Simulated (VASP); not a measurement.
# TiZn3 in VASP: a series of runs

Runs on TiZn3. Level: PBEsol. Tasks: single point.

Everything below comes from runs of VASP 6.6.1. Logs are shortened: lines on timing, memory, paths and dates and some standing lists are left out, and cuts for length are marked.

## (1) The cell of the first run

The typed cell holds 4 atoms: a = 3.988 Å, b = 3.980 Å, c = 3.954 Å, α = 89.83°, β = 90.25°, γ = 90.98°.

## (2) Single point, PBEsol

INCAR

```
  PREC = Accurate
  ENCUT = 520
  EDIFF = 1E-7
  ISMEAR = 0
  SIGMA = 0.1
  LREAL = F
  LASPH = T
  NELM = 80
  ALGO = Normal
  ISIF = 2
  LWAVE = F
  LCHARG = F
  GGA = PS
  NBANDS = 32
```

KPOINTS

```
regular mesh
0
Gamma
  1 1 1
```

POSCAR

```
TiZn3
1.0
    3.9882440505     -0.0341348563     -0.0086953653
   -0.0341348563      3.9794152502      0.0059428184
   -0.0086953653      0.0059428184      3.9539400106
Ti Zn
1 3
Direct
   -0.0070092767     -0.0079014298     -0.0033284849
   -0.0083169029      0.5030498502      0.5090260070
    0.4898809178     -0.0055946576      0.5044007141
    0.4933442993      0.4767570473      0.0035270312
```

Potentials or basis: VASP PAW PBE potentials, release 64 (Ti_sv, Zn).

Run with:

```
$ cat potpaw_PBE.64/Ti_sv/POTCAR potpaw_PBE.64/Zn/POTCAR > POTCAR
$ mpirun -np 1 vasp_gam > vasp.out
```

OUTCAR:

```text
PREC = Accurate
   ENCUT = 520
   EDIFF = 1E-7
   ISMEAR = 0
   LREAL = F
   LASPH = T
   NELM = 80
   ISIF = 2
   GGA = PS

 ion  position               nearest neighbor table
   1  0.993  0.992  0.997-   2 2.74   4 2.75   3 2.78   3 2.79   4 2.80   2 2.80   2 2.80   3 2.81
                             4 2.84   3 2.84   2 2.87   4 2.89
   2  0.992  0.503  0.509-   1 2.74   3 2.76   4 2.79   4 2.79   1 2.80   1 2.80   4 2.81   3 2.82
                             3 2.82   4 2.84   3 2.86   1 2.87
   3  0.490  0.994  0.504-   4 2.75   4 2.76   2 2.76   1 2.78   1 2.79   1 2.81   2 2.82   2 2.82
                             1 2.84   4 2.85   2 2.86   4 2.86
   4  0.493  0.477  0.004-   1 2.75   3 2.75   3 2.76   2 2.79   2 2.79   1 2.80   2 2.81   1 2.84
                             2 2.84   3 2.85   3 2.86   1 2.89

  LATTYP: Found a triclinic cell.
 ALAT       =     3.9883996044
 B/A-ratio  =     1.4004905892
 C/A-ratio  =     0.9913635619
 COS(alpha) =     0.0009879596
 COS(beta)  =     0.0043920909
 COS(gamma) =     0.7018249909

  Lattice vectors:

 A1 = (  -3.9882440505,   0.0341348563,   0.0086953653)
 A2 = (  -3.9541091942,  -3.9452803939,   0.0027525469)
 A3 = (  -0.0086953653,   0.0059428184,   3.9539400106)

Analysis of symmetry for initial positions (statically):
=====================================================================
 Subroutine PRICEL returns:
 Original cell was already a primitive cell.

 Routine SETGRP: Setting up the symmetry group for a
 triclinic supercell.

 Subroutine GETGRP returns: Found  1 space group operations
 (whereof  1 operations were pure point group operations)
 out of a pool of  2 trial point group operations.

The static configuration has the point symmetry C_1 .

Analysis of symmetry for dynamics (positions and initial velocities):
=====================================================================
 Subroutine PRICEL returns:
 Original cell was already a primitive cell.

 Routine SETGRP: Setting up the symmetry group for a
 triclinic supercell.

 Subroutine GETGRP returns: Found  1 space group operations
 (whereof  1 operations were pure point group operations)
 out of a pool of  2 trial point group operations.

The dynamic configuration has the point symmetry C_1 .

 Subroutine INISYM returns: Found  1 space group operations
 (whereof  1 operations are pure point group operations),
 and found     1 'primitive' translations

----------------------------------------------------------------------------------------

                                     Primitive cell

  volume of cell :      62.7475

  direct lattice vectors                    reciprocal lattice vectors
     3.988244051 -0.034134856 -0.008695365     0.250756511  0.002150135  0.000548223
    -0.034134856  3.979415250  0.005942818     0.002150135  0.251312203 -0.000372997
    -0.008695365  0.005942818  3.953940011     0.000548223 -0.000372997  0.252914051

  length of vectors
     3.988399604  3.979566087  3.953954038     0.250766328  0.251321677  0.252914920

  position of ions in fractional coordinates (direct lattice)
     0.992990723  0.992098570  0.996671515
     0.991683097  0.503049850  0.509026007
     0.489880918  0.994405342  0.504400714
     0.493344299  0.476757047  0.003527031

  ion indices of the primitive-cell ions
   primitive index   ion index
                 1           1
                 2           2
                 3           3
                 4           4

----------------------------------------------------------------------------------------

 KPOINTS: regular mesh

Automatic generation of k-mesh.
 Grid dimensions read from file:
 generate k-points for:    1    1    1

 Generating k-lattice:

  Cartesian coordinates                     Fractional coordinates (reciprocal lattice)
     0.250756511  0.002150135  0.000548223     1.000000000 -0.000000000  0.000000000
     0.002150135  0.251312203 -0.000372997     0.000000000  1.000000000  0.000000000
     0.000548223 -0.000372997  0.252914051    -0.000000000  0.000000000  1.000000000

  Length of vectors
     0.250766328  0.251321677  0.252914920

  Shift w.r.t. Gamma in fractional coordinates (k-lattice)
     0.000000000  0.000000000  0.000000000

 Subroutine IBZKPT returns following result:
 ===========================================

 Found      1 irreducible k-points:

 Following reciprocal coordinates:
            Coordinates               Weight
  0.000000  0.000000  0.000000      1.000000
   k-points           NKPTS =      1   k-points in BZ     NKDIM =      1   number of bands    NBANDS=     32
   number of dos      NEDOS =    301   number of ions     NIONS =      4
   total plane-waves  NPLWV =  27000
   dimension x,y,z NGX =    30 NGY =   30 NGZ =   30
   dimension x,y,z NGXF=    60 NGYF=   60 NGZF=   60
   ions per type =               1   3
   NGX,Y,Z   is equivalent  to a cutoff of  12.50, 12.53, 12.61 a.u.
   NGXF,Y,Z  is equivalent  to a cutoff of  25.01, 25.06, 25.23 a.u.
 SYSTEM =  unknown system
   PREC   = accura    normal or accurate (medium, high low for compatibility)
   ISTART =      0    job   : 0-new  1-cont  2-samecut
   ICHARG =      2    charge: 1-file 2-atom 10-const
   ISPIN  =      1    spin polarized calculation?
   LNONCOLLINEAR =      F non collinear calculations
   LSORBIT =      F    spin-orbit coupling
   LASPH  =      T    aspherical Exc in radial PAW
   ENCUT  =  520.0 eV  38.22 Ry    6.18 a.u.   7.42  7.40  7.35*2*pi/ulx,y,z
   NELM   =     80;   NELMIN=  2; NELMDL= -5     # of ELM steps
   EDIFF  = 0.1E-06   stopping-criterion for ELM
   LREAL  =      F    real-space projection
   EDIFFG = 0.1E-05   stopping-criterion for IOM
   NSW    =      0    number of steps for IOM
   IBRION =     -1    ionic relax: 0-MD 1-quasi-New 2-CG
   NFREE  =      0    steps in history (QN), initial steepest desc. (CG)
   ISIF   =      2    stress and relaxation
   ISYM   =      2    0-nonsym 1-usesym 2-fastsym
   POTIM  = 0.5000    time-step for ionic-motion
   TEBEG  =    0.0;   TEEND  =   0.0 temperature during run
   PSTRESS=    0.0 pullay stress
   NELECT =      48.0000    total number of electrons
   NUPDOWN=      -1.0000    fix difference up-down
   EMIN   =  10.00;   EMAX   =-10.00  energy-range for DOS
   EFERMI =   0.00;   METHOD = LEGACY
   ISMEAR =     0;   SIGMA  =   0.10  broadening in eV -4-tet -1-fermi 0-gaus
   EFERMI_NEDOS =   21; number of points for ismear=-14 and -15
   IALGO  =     38    algorithm
   IMIX   =      4    mixing-type and parameters
     AMIX     =   0.40;   BMIX     =  1.00
     AMIX_MAG =   1.60;   BMIX_MAG =  1.00
  volume/ion in A,a.u.               =      15.69       105.86
  Fermi-wavevector in a.u.,A,eV,Ry     =   1.497235  2.829363 30.500337  2.241712
  Thomas-Fermi vector in A             =   2.609149
   LORBIT       =      0    0 simple, 1 ext, 2 COOP (PROOUT), +10 PAW based schemes
   GGA     = PS    functional components
   LHFCALC =     F    Hartree Fock is set to
   AEXX    =    0.0000 exact exchange contribution
   IVDW    =     0    specifies the selected vdW correction
   LEPSILON=     F    determine dielectric tensor
   LRPA    =     F    only Hartree local field effects (RPA)
 non-spin polarized calculation
 Gauss-broadening in eV      SIGMA  =   0.10
  energy-cutoff  :      520.00
  volume of cell :       62.75
 maximum number of plane-waves:       868
 NGX is ok and might be reduce to    30
   NGX = 15   NGY = 15   NGZ = 15

 number of electron      47.9999977 magnetization

 Free energy of the ion-electron system (eV)
  ---------------------------------------------------
  ext. energy  EPLUGINS =         0.00000000
  ---------------------------------------------------
  free energy    TOTEN  =        -6.10180007 eV

  energy without entropy =       -5.97275185  energy(sigma->0) =       -6.03727596

 E-fermi :   4.2449     XC(G=0): -11.7002

 val. band max:        4.2038210617   @ k =   0.0000   0.0000   0.0000
 cond. band min:       4.2640674358   @ k =   0.0000   0.0000   0.0000
 fundamental gap:      0.0602463742
 Fermi energy:         4.2448855886

 k-point     1 :       0.0000    0.0000    0.0000
  band No.  band energies     occupation
      1     -52.9310      2.00000
      2     -29.2877      2.00000
      3     -29.2780      2.00000
      4     -29.2569      2.00000
      5      -5.0372      2.00000
      6      -3.5305      2.00000
[... 24 lines left out ...]
     31       9.3468      0.00000
     32      12.1753      0.00000

------------------------ aborting loop because EDIFF is reached ----------------------------------------

  FORCE on cell =-STRESS in cart. coord.  units (eV):
  Direction    XX          YY          ZZ          XY          YZ          ZX
  --------------------------------------------------------------------------------------
  -------------------------------------------------------------------------------------
  Total        8.2966354      3.3383880     -7.5674686      0.8733370     -0.0123452      0.1777509
  in kB      211.8441358     85.2415333   -193.2257779     22.2995597     -0.3152183      4.5386453
  external PRESSURE =      34.6199638 kB  Pullay stress =       0.0000000 kB

 VOLUME and BASIS-vectors are now :
 -----------------------------------------------------------------------------
  energy-cutoff  :      520.00
  volume of cell :       62.75
      direct lattice vectors                 reciprocal lattice vectors
     3.988244051 -0.034134856 -0.008695365     0.250756511  0.002150135  0.000548223
    -0.034134856  3.979415250  0.005942818     0.002150135  0.251312203 -0.000372997
    -0.008695365  0.005942818  3.953940011     0.000548223 -0.000372997  0.252914051

 POSITION                                       TOTAL-FORCE (eV/Angst)
 -----------------------------------------------------------------------------------
      3.91776      3.92000      3.93804        -0.076895      0.031372     -0.135054
      3.93348      1.97102      2.00702         0.017884     -0.114472      0.114802
      1.91543      3.94343      1.99602         0.048215     -0.038921      0.079237
      1.95127      1.88039      0.01249         0.010796      0.122021     -0.058985
 -----------------------------------------------------------------------------------
    total drift:                               -0.000337      0.001250     -0.000563

  FREE ENERGIE OF THE ION-ELECTRON SYSTEM (eV)
  ---------------------------------------------------
  free  energy   TOTEN  =        -6.1018000732 eV

  energy  without entropy=       -5.9727518500  energy(sigma->0) =       -6.03727596
```

Run time: 5.2 s. Hardware: 1 thread of Intel Xeon 6975P-C (Granite Rapids), shared host; peak memory 0.15 GiB.

Results:

```yaml
Free_energy: -6.1018 eV
Pressure: 3.5 GPa
Largest_force: 0.163 eV/Å
```

Forces in eV/Å, atoms in the order of the input:
```
Ti  -0.077  0.031 -0.135
Zn   0.018 -0.114  0.115
Zn   0.048 -0.039  0.079
Zn   0.011  0.122 -0.059
```

Levels at points of the mesh, in eV from the Fermi level:
```csv
k point,band 21,band 22,band 23,band 24,band 25,band 26,band 27,band 28
"(0.00, 0.00, 0.00)",-1.18,-1.11,-0.09,-0.04,0.02,0.96,0.96,0.97
```

Caveat: the k points lie up to 1.59 Å⁻¹ apart, too coarse for converged energies, forces and pressures; the PAW data sets were made with another functional, which shifts forces and pressure a little.

## (3) Single point, PBEsol

INCAR

```
SYSTEM = TiZn3
ALGO = Normal
EDIFF = 1E-6
ENCUT = 520
GGA = PS
ISIF = 2
ISMEAR = 0
LASPH = .True.
LCHARG = .False.
LREAL = .False.
LWAVE = .False.
NBANDS = 32
NELM = 80
PREC = Accurate
SIGMA = 0.1
```

KPOINTS

```
k-points
0
Gamma
  2 2 2
  0 0 0
```

POSCAR is that of step 2.

Potentials or basis: VASP PAW PBE potentials, release 64 (Ti_sv, Zn).

Run with:

```
$ cat potpaw_PBE.64/Ti_sv/POTCAR potpaw_PBE.64/Zn/POTCAR > POTCAR
$ mpirun -np 1 vasp_std > vasp.out
```

OUTCAR:

```text
SYSTEM = TiZn3
   EDIFF = 1E-6
   ENCUT = 520
   GGA = PS
   ISIF = 2
   ISMEAR = 0
   LASPH = .True.
   LREAL = .False.
   NELM = 80
   PREC = Accurate

 ion  position               nearest neighbor table
   1  0.993  0.992  0.997-   2 2.74   4 2.75   3 2.78   3 2.79   4 2.80   2 2.80   2 2.80   3 2.81
                             4 2.84   3 2.84   2 2.87   4 2.89
   2  0.992  0.503  0.509-   1 2.74   3 2.76   4 2.79   4 2.79   1 2.80   1 2.80   4 2.81   3 2.82
                             3 2.82   4 2.84   3 2.86   1 2.87
   3  0.490  0.994  0.504-   4 2.75   4 2.76   2 2.76   1 2.78   1 2.79   1 2.81   2 2.82   2 2.82
                             1 2.84   4 2.85   2 2.86   4 2.86
   4  0.493  0.477  0.004-   1 2.75   3 2.75   3 2.76   2 2.79   2 2.79   1 2.80   2 2.81   1 2.84
                             2 2.84   3 2.85   3 2.86   1 2.89

  LATTYP: Found a triclinic cell.
 ALAT       =     3.9883996044
 B/A-ratio  =     1.4004905892
 C/A-ratio  =     0.9913635619
 COS(alpha) =     0.0009879596
 COS(beta)  =     0.0043920909
 COS(gamma) =     0.7018249909

  Lattice vectors:

 A1 = (  -3.9882440505,   0.0341348563,   0.0086953653)
 A2 = (  -3.9541091942,  -3.9452803939,   0.0027525469)
 A3 = (  -0.0086953653,   0.0059428184,   3.9539400106)

Analysis of symmetry for initial positions (statically):
=====================================================================
 Subroutine PRICEL returns:
 Original cell was already a primitive cell.

 Routine SETGRP: Setting up the symmetry group for a
 triclinic supercell.

 Subroutine GETGRP returns: Found  1 space group operations
 (whereof  1 operations were pure point group operations)
 out of a pool of  2 trial point group operations.

The static configuration has the point symmetry C_1 .

Analysis of symmetry for dynamics (positions and initial velocities):
=====================================================================
 Subroutine PRICEL returns:
 Original cell was already a primitive cell.

 Routine SETGRP: Setting up the symmetry group for a
 triclinic supercell.
[... 112 lines left out ...]
     AMIX_MAG =   1.60;   BMIX_MAG =  1.00
  volume/ion in A,a.u.               =      15.69       105.86
  Fermi-wavevector in a.u.,A,eV,Ry     =   1.497235  2.829363 30.500337  2.241712
  Thomas-Fermi vector in A             =   2.609149
   LORBIT       =      0    0 simple, 1 ext, 2 COOP (PROOUT), +10 PAW based schemes
   GGA     = PS    functional components
   LHFCALC =     F    Hartree Fock is set to
   AEXX    =    0.0000 exact exchange contribution
   IVDW    =     0    specifies the selected vdW correction
   LEPSILON=     F    determine dielectric tensor
   LRPA    =     F    only Hartree local field effects (RPA)
 non-spin polarized calculation
 Gauss-broadening in eV      SIGMA  =   0.10
  energy-cutoff  :      520.00
  volume of cell :       62.75
 maximum number of plane-waves:      1735
 NGX is ok and might be reduce to    30
   NGX = 15   NGY = 15   NGZ = 15

 number of electron      47.9999973 magnetization

 Free energy of the ion-electron system (eV)
  ---------------------------------------------------
  ext. energy  EPLUGINS =         0.00000000
  ---------------------------------------------------
  free energy    TOTEN  =       -13.80068759 eV

  energy without entropy =      -13.75276010  energy(sigma->0) =      -13.77672384

 E-fermi :   4.1920     XC(G=0): -11.7056

 val. band max:        4.1887682377   @ k =   0.0000   0.0000   0.0000
 cond. band min:       4.2190684130   @ k =   0.0000   0.5000   0.5000
 fundamental gap:      0.0303001754
 Fermi energy:         4.1919770124

 k-point     1 :       0.0000    0.0000    0.0000
  band No.  band energies     occupation
      1     -52.5231      2.00000
      2     -28.8960      2.00000
      3     -28.8923      2.00000
      4     -28.8842      2.00000
      5      -5.0759      2.00000
      6      -3.5896      2.00000
[... 269 lines left out ...]
     31       7.7405      0.00000
     32       7.7626      0.00000

------------------------ aborting loop because EDIFF is reached ----------------------------------------

  FORCE on cell =-STRESS in cart. coord.  units (eV):
  Direction    XX          YY          ZZ          XY          YZ          ZX
  --------------------------------------------------------------------------------------
  -------------------------------------------------------------------------------------
  Total       -2.1416662     -3.2007342     -4.7986795      0.4660451     -0.0111693      0.1019667
  in kB      -54.6847477    -81.7267155   -122.5282372     11.8998739     -0.2851938      2.6035912
  external PRESSURE =     -86.3132335 kB  Pullay stress =       0.0000000 kB

 VOLUME and BASIS-vectors are now :
 -----------------------------------------------------------------------------
  energy-cutoff  :      520.00
  volume of cell :       62.75
      direct lattice vectors                 reciprocal lattice vectors
     3.988244051 -0.034134856 -0.008695365     0.250756511  0.002150135  0.000548223
    -0.034134856  3.979415250  0.005942818     0.002150135  0.251312203 -0.000372997
    -0.008695365  0.005942818  3.953940011     0.000548223 -0.000372997  0.252914051

 POSITION                                       TOTAL-FORCE (eV/Angst)
 -----------------------------------------------------------------------------------
      3.91776      3.92000      3.93804        -0.069186     -0.035714      0.208207
      3.93348      1.97102      2.00702         0.003276     -0.133553     -0.137699
      1.91543      3.94343      1.99602         0.051939     -0.065236     -0.083793
      1.95127      1.88039      0.01249         0.013970      0.234502      0.013285
 -----------------------------------------------------------------------------------
    total drift:                               -0.000209      0.001353     -0.000762

  FREE ENERGIE OF THE ION-ELECTRON SYSTEM (eV)
  ---------------------------------------------------
  free  energy   TOTEN  =       -13.8006875879 eV

  energy  without entropy=      -13.7527600951  energy(sigma->0) =      -13.77672384
```

stdout:

```text
POSCAR found type information on POSCAR TiZn
 POSCAR found :  2 types and       4 ions
 scaLAPACK will be used
 -----------------------------------------------------------------------------
|                                                                             |
|                                                                             |
|     You enforced a specific xc type in the INCAR file but a different       |
|     I HOPE YOU KNOW WHAT YOU ARE DOING!                                     |
|                                                                             |
 -----------------------------------------------------------------------------

 LDA part: xc-table for (Slater+PW92), standard interpolation
 POSCAR, INCAR and KPOINTS ok, starting setup
 FFT: planning ... GRIDC
 FFT: planning ... GRID_SOFT
 FFT: planning ... GRID
 WAVECAR not read
 entering main loop
```

Wall time 11 s (1 thread of Intel Xeon 6975P-C (Granite Rapids), shared host); peak memory 0.16 GiB.

What came out:

* Free energy: -13.8007 eV
* Pressure: -8.6 GPa
* Largest force: 0.235 eV/Å
* Band gap on the k mesh: zero (bands 24 and 25 overlap by 1.63 eV)

Forces in eV/Å, atoms in the order of the input:
```
Ti  -0.069 -0.036  0.208
Zn   0.003 -0.134 -0.138
Zn   0.052 -0.065 -0.084
Zn   0.014  0.235  0.013
```

Caveat: the k points lie up to 0.79 Å⁻¹ apart, too coarse for converged energies and pressures of a metal; the PAW data sets were made with another functional, which shifts forces and pressure a little.

(Part 1 of 2 ends here.)

The gap in the log of VASP goes by the Fermi energy; the results here count the filled bands.